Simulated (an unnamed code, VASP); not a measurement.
**MnAu2 in two plane-wave programs**

One calculation is typed for both programs; each brings its own data sets and cutoff. How far apart do they land? The cell is taken from a series of VASP runs on this material, whose earlier steps may have relaxed, scaled or displaced it; both programs get it as it stands.

Main program and level: unnamed code; plane waves, with VASP 6.6.1 beside it; relaxation of cell and atoms at PBE.

### Step 1. Starting point

It takes space group I4/mmm (No. 139, tetragonal). Conventional cell: a = 3.395 Å, b = 3.395 Å, c = 8.777 Å, α = 90.00°, β = 90.00°, γ = 90.00°. Nearest to Au lie 5 Mn at 2.78 to 2.98 Å and 5 Au at 2.81 to 2.87 Å. Nearest to Mn lie 10 Au at 2.78 to 2.98 Å. Farther neighbours are not listed.

### Step 2. The unnamed code: relaxation of cell and atoms, PBE

The unnamed code runs on its default PAW (the set named soft_2) files.

The relaxed volume is the usual yardstick between codes: its relative difference is about their pressure difference at one cell divided by the bulk modulus.

Contents of input.yaml:

```yaml
crystal:
  lattice:
    - [-1.6975475654, 1.6975475654, 4.3886081038]
    - [1.6975475654, -1.6975475654, 4.3886081038]
    - [1.6975475654, 1.6975475654, -4.3886081038]
  atoms:
    - { symbol: Au, position: [0.3396681442, 0.3396681442, 0.0] }
    - { symbol: Au, position: [0.6603318558, 0.6603318558, 0.0] }
    - { symbol: Mn, position: [0.0, 0.0, 0.0], spin: 4.0 }
hamiltonian:
  xc: pbe
  pseudopotentials: { kind: paw }
magnetization:
  spin_polarized: true
kpoints:
  mp_grid: { grid: [14, 14, 14] }
scf:
  occupations: { method: methfessel_paxton, width: 0.15 }
relax:
  f_tol: 0.01
  max_steps: 60
  cell: { stress_tol: 0.05 }
output:
  forces: true
  stress: true
```

Launch:

```bash
$ dft run input.yaml --threads 4 --pin off --max-ram 9216MiB --backend cpu --events-out ev --progress --plain --runs-dir out
```

Numbers of over 12 decimals in the logs are rounded to 6 here.

What it wrote:

```text
basis.fft_grid_basis auto: the FFT boxes are laid along the combinations [[1, 0, 1], [0, 1, 1], [0, 0, 1]] of the cell's own vectors, 3.395, 3.395 and 5.002 Å long. The dense box has 24×24×36 points. Along the cell's own vectors, as sized, it would have 36×36×36, 2.25 times as many. Of the 16 symmetry operations that the crystal satisfies within crystal.symmetry.tolerance (time reversal apart; of a slab, those that k [...]
Engine: dft, aarch64-unknown-linux-gnu
Pseudopotentials: kind: paw
Pseudopotential: Au, paw, valence charge 19, recommended cutoff 420 eV (normal), Au.paw
Pseudopotential: Mn, paw, valence charge 15, recommended cutoff 420 eV (normal), Mn.paw
Functional definition: PBE
  parameter kappa = 0.804
  parameter beta = 0.066725
  exchange = pbe_x(kappa = kappa, mu = beta*pi^2/3)
  correlation = pbe_c(beta = beta)
Crystal: 3 atoms, lattice volume = 50.586 Å³
Basis set: ecut = 420 eV, 991 PW (Γ), FFT grids on a1+a3, a2+a3, a3, exchange–correlation on 48×48×72 points (8 copies of the dense FFT grid, shifted against one another)
Bands: 35, of which v1, the nominal top of the filled ones, is band 27 counted from 1 (26 counted from 0)
Symmetry: 16 space group operations
Space group: I4/mmm (ITA 139), of the structure as read, at distance tolerance 3.7e-5 Å
Magnetic group: BNS 139.531 (UNI 1191), of the structure as read, at distance tolerance 3.7e-5 Å
k-points: 244 of 2744
Non-local potential: Au, projectors of the file, l = 0: 3, l = 1: 2, l = 2: 2, l = 3: 1
Non-local potential: Mn, projectors of the file, l = 0: 3, l = 1: 2, l = 2: 3, l = 3: 1
PAW form: soft (Blöchl's): semilocal exchange-correlation on the pseudo side does not see the compensation charge
PAW one-centre angular grid: Au, 590 points (default); XC on 64 Gauss nodes
PAW one-centre angular grid: Mn, 590 points (default); XC on 64 Gauss nodes
Initial density: superposition of atomic densities (chi_scale 0.1, normalization cell, long waves kept (reshape's long-wave potential 0.00 eV rms))
Starting moments: Σ|m| = 4 μB on 1 of 3 sites
Initial wavefunctions: pseudopotential atomic-orbital guess
Functional: x = pbe(κ = 0.804, μ = 0.219515), c = pbe(β = 0.066725)
SCF iter   1: F=—  HF=-30201.620680 eV  |F-HF|=—  |Δ(HF+E_count)|=         —  Δρ=1.08e-1 (↑9.96e-2 ↓1.08e-1)  dr2=3.46e1  dr2_m=6.72e-2  M=3.753 μB ∫|m|=3.932 μB  β_m=0.30  ethr=3.10e-3  ⟨swp⟩=5.1  Hψ=57237  notcnv=0  defer=49
Mixer restart at iter 1: flushing history
preconditioner: auto → Kerker (q_TF=auto, 2.750 Å⁻¹)  [metal: Δε(μ)=0.010 eV  Ē_g=8.763 eV  σ=0.150 eV  W_gap=0.04  n_scr=14 (ndim 8)  ℏωp=28.1 eV  f_vac=0.000  D(μ)=1.75/eV (n_scr^D=10)]
spin=Collinear: Kerker preconditioning applied to the charge; magnetization (m = ρ↑ − ρ↓) channel mixes plain (no charge-response kernel on spin).
SCF iter   2: F=—  HF=-30199.387779 eV  |F-HF|=—  |Δ(HF+E_count)|=    2.23e0  Δρ=5.19e-2 (↑4.42e-2 ↓5.19e-2)  dr2=9.31e0  dr2_m=2.12e-2  M=3.858 μB ∫|m|=4.064 μB  β_m=0.42  ethr=3.10e-3  ⟨swp⟩=3.0  Hψ=34708  notcnv=0  defer=1219
SCF iter   3: F=—  HF=-30197.974486 eV  |F-HF|=—  |Δ(HF+E_count)|=    1.41e0  Δρ=1.51e-2 (↑1.51e-2 ↓1.42e-2)  dr2=1.05e0  dr2_m=5.45e-3  M=3.919 μB ∫|m|=4.159 μB  β_m=0.53  ethr=3.10e-3  ⟨swp⟩=2.8  Hψ=30777  notcnv=0  defer=1212
SCF iter   4: F=—  HF=-30197.739104 eV  |F-HF|=—  |Δ(HF+E_count)|=   2.35e-1  Δρ=1.05e-2 (↑8.17e-3 ↓1.05e-2)  dr2=1.23e-1  dr2_m=3.74e-3  M=3.967 μB ∫|m|=4.231 μB  β_m=0.68  ethr=1.99e-3  ⟨swp⟩=2.2  Hψ=23598  notcnv=0  defer=1245
SCF iter   5: F=—  HF=-30197.806956 eV  |F-HF|=—  |Δ(HF+E_count)|=         —  Δρ=9.18e-3 (↑2.07e-3 ↓9.18e-3)  dr2=4.35e-2  dr2_m=1.06e-2  M=4.036 μB ∫|m|=4.316 μB  β_m=0.68  ethr=2.33e-4  ⟨swp⟩=2.6  Hψ=33072  notcnv=0  defer=1265
Mixer restart at iter 5: flushing history
SCF iter   6: F=—  HF=-30197.818784 eV  |F-HF|=—  |Δ(HF+E_count)|=   1.18e-2  Δρ=3.59e-3 (↑3.59e-3 ↓3.54e-3)  dr2=2.83e-3  dr2_m=5.14e-3  M=4.046 μB ∫|m|=4.329 μB  β_m=0.84  ethr=8.21e-5  ⟨swp⟩=2.0  Hψ=24974  notcnv=0  defer=1265
SCF iter   7: F=—  HF=-30197.818223 eV  |F-HF|=—  |Δ(HF+E_count)|=   5.61e-4  Δρ=1.97e-3 (↑1.97e-3 ↓1.37e-3)  dr2=5.58e-3  dr2_m=5.59e-5  M=4.045 μB ∫|m|=4.328 μB  β_m=0.74  ethr=5.35e-6  ⟨swp⟩=2.0  Hψ=29567  notcnv=0  defer=1258
SCF iter   8: F=—  HF=-30197.816771 eV  |F-HF|=—  |Δ(HF+E_count)|=   1.45e-3  Δρ=7.07e-4 (↑7.07e-4 ↓4.98e-4)  dr2=3.99e-4  dr2_m=8.92e-6  M=4.048 μB ∫|m|=4.332 μB  β_m=0.87  ethr=5.35e-6  ⟨swp⟩=2.0  Hψ=30501  notcnv=0  defer=1256
SCF iter   9: F=—  HF=-30197.816936 eV  |F-HF|=—  |Δ(HF+E_count)|=   1.65e-4  Δρ=2.34e-4 (↑2.34e-4 ↓1.93e-4)  dr2=8.78e-5  dr2_m=5.90e-7  M=4.046 μB ∫|m|=4.331 μB  β_m=0.94  ethr=7.53e-7  ⟨swp⟩=1.8  Hψ=22512  notcnv=0  defer=1256
SCF iter  10: F=—  HF=-30197.811475 eV  |F-HF|=—  |Δ(HF+E_count)|=         —  Δρ=1.73e-4 (↑5.03e-5 ↓1.73e-4)  dr2=1.69e-5  dr2_m=3.71e-6  M=4.046 μB ∫|m|=4.333 μB  β_m=0.94  ethr=1.66e-7  ⟨swp⟩=2.4  Hψ=26136  notcnv=0  defer=1256
Mixer restart at iter 10: flushing history
iteration 10: the input's own smearing fills from here on; a Gaussian of 0.15 eV has filled iterations ahead of it
SCF iter  11: F=—  HF=-30197.811478 eV  |F-HF|=—  |Δ(HF+E_count)|=   3.39e-6  S|Δr|=    0.00e0  Δρ=1.49e-4 (↑1.49e-4 ↓6.97e-5)  dr2=2.05e-5  dr2_m=1.05e-6  M=4.046 μB ∫|m|=4.333 μB  β_m=0.81  ethr=3.19e-8  ⟨swp⟩=2.0  Hψ=24380  notcnv=0  defer=1256
SCF iter  12: F=—  HF=-30197.811476 eV  |F-HF|=—  |Δ(HF+E_count)|=   2.30e-6  S|Δr|=    0.00e0  Δρ=5.98e-5 (↑4.63e-5 ↓5.98e-5)  dr2=5.14e-6  dr2_m=5.85e-8  M=4.046 μB ∫|m|=4.333 μB  β_m=0.73  ethr=3.19e-8  ⟨swp⟩=2.0  Hψ=23969  notcnv=0  defer=1256
SCF iter  13: F=—  HF=-30197.811475 eV  |F-HF|=—  |Δ(HF+E_count)|=   7.97e-7  S|Δr|=    0.00e0  Δρ=1.95e-5 (↑9.94e-6 ↓1.95e-5)  dr2=4.48e-7  dr2_m=2.26e-8  M=4.046 μB ∫|m|=4.333 μB  β_m=0.86  ethr=9.69e-9  ⟨swp⟩=1.6  Hψ=17372  notcnv=0  defer=1256
SCF iter  14: F=-30197.811475 eV  HF=-30197.811475 eV  |F-HF|=3.44e-8  |Δ(HF+E_count)|=   4.88e-8  S|Δr|=    0.00e0  Δρ=6.35e-6 (↑4.16e-6 ↓6.35e-6)  dr2=5.75e-8  dr2_m=1.21e-9  M=4.046 μB ∫|m|=4.333 μB  ethr=1.89e-10  ⟨swp⟩=3.9  Hψ=49572  notcnv=0
SCF 1 converged in 14 iterations: F = -30197.811475 eV  dr2 = 5.75e-8
  greatest PAW one-centre occupation: 1.002 electrons in one spin orbital (limit 2), on the Mn atom at site 2 (counted from 0), in its partial waves of l = 1
relax step   1: F+E_penalty+E_count = -30197.81147480 eV  Δ(F+E_penalty+E_count) = +0.000e0 eV  max|allowed force component| = 2.511e-3 eV/Å  Δτ_max = 0.0000 Å  P = +0.293 GPa  Ω = 50.586 Å³  (14 SCF iters, dr2 threshold 1.00e-7 eV, accepted)
[...]
relax step   2: F+E_penalty+E_count = -30197.81133209 eV  Δ(F+E_penalty+E_count) = +1.427e-4 eV  max|allowed force component| = 1.017e-2 eV/Å  Δτ_max = 0.0015 Å  P = -0.334 GPa  Ω = 50.840 Å³  energy of the carried Pulay correction = -1.035e-4 eV  (6 SCF iters, dr2 threshold 2.95e-7 eV, rejected (line search))
[...]
relax step   3: F+E_penalty+E_count = -30197.81154407 eV  Δ(F+E_penalty+E_count) = -6.927e-5 eV  max|allowed force component| = 2.984e-4 eV/Å  Δτ_max = 0.0005 Å  P = +0.025 GPa  Ω = 50.693 Å³  energy of the carried Pulay correction = -4.352e-5 eV  (9 SCF iters, accepted)
[...]
relax step   4: F+E_penalty+E_count = -30197.81158975 eV  Δ(F+E_penalty+E_count) = -4.569e-5 eV  max|allowed force component| = 2.979e-4 eV/Å  Δτ_max = 0.0000 Å  P = +0.024 GPa  Ω = 50.693 Å³  stress off target by 4.74e-2 GPa  SCF on the basis re-selected at this cell (its energy is not comparable with the rows above)  (5 SCF iters)
basis re-selected at this cell: Δ(F+E_penalty+E_count) = -4.569e-5 eV, ΔP = -0.000 GPa vs the last step (what re-selecting the basis moved, of the pressure what is left beyond the Pulay correction that the steps carried, after the strain that the cell walked since its last selection, with what the two solves' SCF thresholds leave and, on support functions, any second-order correction that the steps lacked; it is no m [...]
SCF converged after 5 iterations
Stability not checked: this state was not tested for a lower state beside it, because cold or Methfessel-Paxton smearing, or corrected tetrahedra, fill the levels in a way that the test cannot read (fill_not_monotonic; see scf.lower_state_search)
Magnetization: 4.0495 μB (28.5247 up, 24.4753 down)
Absolute magnetization: 4.3404 μB (∫|ρ↑−ρ↓|, with the PAW one-centre terms)
Spin contamination: 0.1863 ħ² per cell (⟨S²⟩ above its minimum at these occupations)
Per-site moments (μB) at R_I (Å): [(0.053288, 1.148545), (0.053288, 1.148545), (3.911134, 1.148545)]
Free energy (F): -30197.811590 eV
Harris-Foulkes:  -30197.811590 eV  (|F-HF|=7.28e-12)
Internal energy: -30197.811868 eV  (E = F + TS)
E sigma→0 (E₀):  -30197.811659 eV
Entropy (-TS):   0.000278 eV (0.093 meV/atom)
Fermi energy:    18.171545 eV
--- Per-component energies (eV) ---
  E_band       = -708.386791
  E_kinetic    = 1508.551648
  E_local      = -5483.732332  (includes V_loc(G=0)·N_el)
  E_nonlocal   = 394.793539
  E_hartree    = 2296.759355
  E_xc         = -568.328721
  E_vxc        = -694.103429  (∫ρ·V_xc dr)
  E_paw        = -20716.956778  (= ΣΔE_a)
  E_vpaw       = -1027.418203  (= ΣTr[D̂ρ^β])
  E_aug_tail   = 0.002932  (compensation charges beyond the density's cutoff)
  E_ewald      = -7628.901511
  E_smearing   = 0.000278  (= −TS)
  E_closure    = 0.000000  (closes the sum)
  Σ components = -30197.811590   (vs F -30197.811590, Δ=0.00e0)
--- Forces (eV/Å), atoms counted from 1 ---
  atom   1  Au     0.00000000    -0.00000000     0.00029791
  atom   2  Au     0.00000000     0.00000000    -0.00029791
  atom   3  Mn    -0.00000000     0.00000000    -0.00000000
  max |Σ_I F_I| component: 1.04e-17 eV/Å
--- Stress (GPa, compression-positive) ---
        0.012725       0.000000       0.000000
        0.000000       0.012725      -0.000000
       -0.000000       0.000000       0.047428
  P = ⅓ Tr σ = 0.0243 GPa (0.243 kbar)
--- Relaxed structure (3 steps of the walk, 2 accepted, 1 SCFs on fresh bases) ---
  F+E_penalty+E_count = -30197.81158975 eV   max|allowed force component| = 2.979e-4 eV/Å   (the final SCF, on the basis selected at the relaxed cell)
  cell:  # Å, volume = 50.6925 Å³
    - [-1.698451, 1.698451, 4.393167]
    - [1.698451, -1.698451, 4.393167]
    - [1.698451, 1.698451, -4.393167]
  atoms:
    - { symbol: Au, position: [0.339724, 0.339724, 0] }
    - { symbol: Au, position: [0.660276, 0.660276, 0] }
    - { symbol: Mn, position: [0, 0, 0] }
```

Run time: 47 s. Hardware: 4 threads of Arm Neoverse V1, shared host; peak memory 0.83 GiB.

(Part 1 of 2 ends here.)

[Lines on the potential files, build, host, timing and source positions are cut from VASP's logs without a mark.]

[Logs are printed without paths, hosts, clocks, repeated set-up lines and the standing remarks that a program may print on its own settings, such as how far it seeks lower states.]

[Hosts, paths, dates, database ids (printed as entryN), source tags and the programs' standing remarks are cut or masked in the printed files.]
